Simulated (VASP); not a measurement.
# TlCuCl3 (Pm-3m) in VASP: further runs, part 2 of 2

VASP 6.6.1. Earlier steps stand in the parts before.

## (4) Single point, PBEsol

File INCAR:

```
PREC     = Accurate       # precision mode
ENCUT    = 520            # plane-wave cutoff, eV
EDIFF    = 1E-6           # SCF threshold, eV
ISMEAR   = 1              # smearing method
SIGMA    = 0.15           # smearing width, eV
LREAL    = False          # projectors in reciprocal space
LASPH    = True           # aspherical terms in the spheres
NELM     = 60             # most SCF steps
ALGO     = Normal         # electronic algorithm
ISIF     = 2              # what is computed and relaxed
LWAVE    = False          # write WAVECAR
LCHARG   = True           # write CHGCAR
GGA      = PS             # functional
LELF     = True           # ELF
LVHAR    = True         
NBANDS   = 30             # bands
```

File KPOINTS:

```
regular mesh
0
Gamma
  5 5 5
```

File POSCAR:

```
TlCuCl3
1.0
    4.8201365700      0.0000000000      0.0000000000
    0.0000000000      4.8201365700      0.0000000000
    0.0000000000      0.0000000000      4.8201365700
Tl Cu Cl
1 1 3
Direct
    0.0000000000      0.0000000000      0.0000000000
    0.5000000000      0.5000000000      0.5000000000
    0.0000000000      0.5000000000      0.5000000000
    0.5000000000      0.0000000000      0.5000000000
    0.5000000000      0.5000000000      0.0000000000
```

Potentials or basis: VASP PAW PBE potentials, release 64 (Tl_d, Cu, Cl).

Started as:

```
cat potpaw_PBE.64/Tl_d/POTCAR potpaw_PBE.64/Cu/POTCAR potpaw_PBE.64/Cl/POTCAR > POTCAR
mpirun -np 1 vasp_std > vasp.out
```

OUTCAR:

```text
PREC = Accurate
   ENCUT = 520
   EDIFF = 1E-6
   ISMEAR = 1
   LREAL = False
   LASPH = True
   NELM = 60
   ISIF = 2
   GGA = PS

 ion  position               nearest neighbor table
   1  0.000  0.000  0.000-
   2  0.500  0.500  0.500-   3 2.41   4 2.41   5 2.41   5 2.41   4 2.41   3 2.41
   3  0.000  0.500  0.500-   2 2.41   2 2.41
   4  0.500  0.000  0.500-   2 2.41   2 2.41
   5  0.500  0.500  0.000-   2 2.41   2 2.41

  LATTYP: Found a simple cubic cell.
[... 514 lines left out ...]
  Direction    XX          YY          ZZ          XY          YZ          ZX
  --------------------------------------------------------------------------------------
  -------------------------------------------------------------------------------------
  Total       -1.4070177     -1.4070177     -1.4070177      0.0000000      0.0000000      0.0000000
  in kB      -20.1294598    -20.1294598    -20.1294598      0.0000000      0.0000000      0.0000000
  external PRESSURE =     -20.1294598 kB  Pullay stress =       0.0000000 kB

 VOLUME and BASIS-vectors are now :
 -----------------------------------------------------------------------------
  energy-cutoff  :      520.00
  volume of cell :      111.99
      direct lattice vectors                 reciprocal lattice vectors
     4.820136570  0.000000000  0.000000000     0.207463001  0.000000000  0.000000000
     0.000000000  4.820136570  0.000000000     0.000000000  0.207463001  0.000000000
     0.000000000  0.000000000  4.820136570     0.000000000  0.000000000  0.207463001

 POSITION                                       TOTAL-FORCE (eV/Angst)
 -----------------------------------------------------------------------------------
      0.00000      0.00000      0.00000         0.000000      0.000000      0.000000
      2.41007      2.41007      2.41007         0.000000      0.000000      0.000000
      0.00000      2.41007      2.41007         0.000000      0.000000      0.000000
      2.41007      0.00000      2.41007         0.000000      0.000000      0.000000
      2.41007      2.41007      0.00000         0.000000      0.000000      0.000000
 -----------------------------------------------------------------------------------
    total drift:                                0.000000      0.000000      0.000000

  FREE ENERGIE OF THE ION-ELECTRON SYSTEM (eV)
  ---------------------------------------------------
  free  energy   TOTEN  =       -16.4093381682 eV

  energy  without entropy=      -16.4035359902  energy(sigma->0) =      -16.40740411
```

OSZICAR:

```text
N       E                     dE             d eps       ncg     rms          rms(c)
DAV:   1     0.379413269489E+03    0.37941E+03   -0.20518E+04   606   0.153E+03
DAV:   2     0.291692162323E+02   -0.35024E+03   -0.33249E+03   638   0.363E+02
DAV:   3    -0.165768836303E+02   -0.45746E+02   -0.44175E+02   794   0.122E+02
DAV:   4    -0.186584161907E+02   -0.20815E+01   -0.20757E+01   750   0.268E+01
DAV:   5    -0.187449532367E+02   -0.86537E-01   -0.86499E-01   810   0.541E+00    0.126E+01
DAV:   6    -0.178753799468E+02    0.86957E+00   -0.43965E+01   792   0.830E+01    0.974E+00
DAV:   7    -0.163578359172E+02    0.15175E+01   -0.73309E+00   816   0.700E+01    0.350E+00
DAV:   8    -0.164147905382E+02   -0.56955E-01   -0.99286E-01   680   0.489E+00    0.116E+00
DAV:   9    -0.164083868166E+02    0.64037E-02   -0.40657E-02   936   0.520E+00    0.186E-01
DAV:  10    -0.164092580007E+02   -0.87118E-03   -0.98531E-03   910   0.965E-01    0.101E-01
DAV:  11    -0.164093010072E+02   -0.43007E-04   -0.48417E-04   838   0.184E-01    0.420E-02
DAV:  12    -0.164093335731E+02   -0.32566E-04   -0.48047E-05   792   0.167E-01    0.165E-02
DAV:  13    -0.164093378206E+02   -0.42474E-05   -0.19213E-05   806   0.106E-01    0.597E-03
DAV:  14    -0.164093381682E+02   -0.34759E-06   -0.37189E-06   600   0.127E-02
   1 F= -.16409338E+02 E0= -.16407404E+02  d E =-.580218E-02
```

Run time: 17 s. Hardware: 1 thread of Intel Xeon Platinum 8559C (Emerald Rapids), shared host; peak memory 0.22 GiB.

Results:

- Free energy: -16.4093 eV
- Pressure: -2.0 GPa
- Band gap on the k mesh: zero (an odd number of electrons rules out a gap without spin polarisation)

Levels at points of the mesh, in eV from the Fermi level:
```
           k point  band 19  band 20  band 21  band 22  band 23  band 24  band 25  band 26  band 27  band 28
(0.00, 0.00, 0.00)    -1.41    -1.41    -1.18    -1.18    -1.18     2.73     6.81     6.81     6.81     7.69
```

Caveat: the PAW data sets were made with another functional, which shifts forces and pressure a little; spin-orbit coupling is left out, which moves the levels of the heavy elements; an odd number of electrons without spin polarisation forces a metal; a magnetic or distorted state may lie lower. With open d or f shells a metallic result of PBEsol can be an artefact of self-interaction; +U or a hybrid may open a gap.

## (5) Overview

```tsv
level	potentials or basis	gap on the mesh (eV)	pressure (GPa)
BLYP	VASP PAW PBE potentials, release 64 (Tl_d, Cu, Cl)	none	4.6
LDA	VASP PAW LDA potentials, release 64 (Tl_d, Cu, Cl)	none	-4.4
PBEsol	VASP PAW PBE potentials, release 64 (Tl_d, Cu, Cl)	none	-2.0
```

Alike in all rows: task single point; no spin polarisation; cell as given; k mesh 5 × 5 × 5; cutoff (eV) 520; smearing methfessel-paxton 0.15 eV.

Caveats: spin-orbit coupling is left out, which moves the levels of the heavy elements; an odd number of electrons without spin polarisation forces a metal; a magnetic or distorted state may lie lower; the pressure is far from zero, so the cell isn’t at rest at this level (at least some runs); the potentials were made for another functional, which shifts forces and pressure (at least some runs); the PAW data sets were made with another functional, which shifts forces and pressure a little (at least some runs).

Total energies depend on the potentials used, so only differences within one code and one set of settings carry meaning.
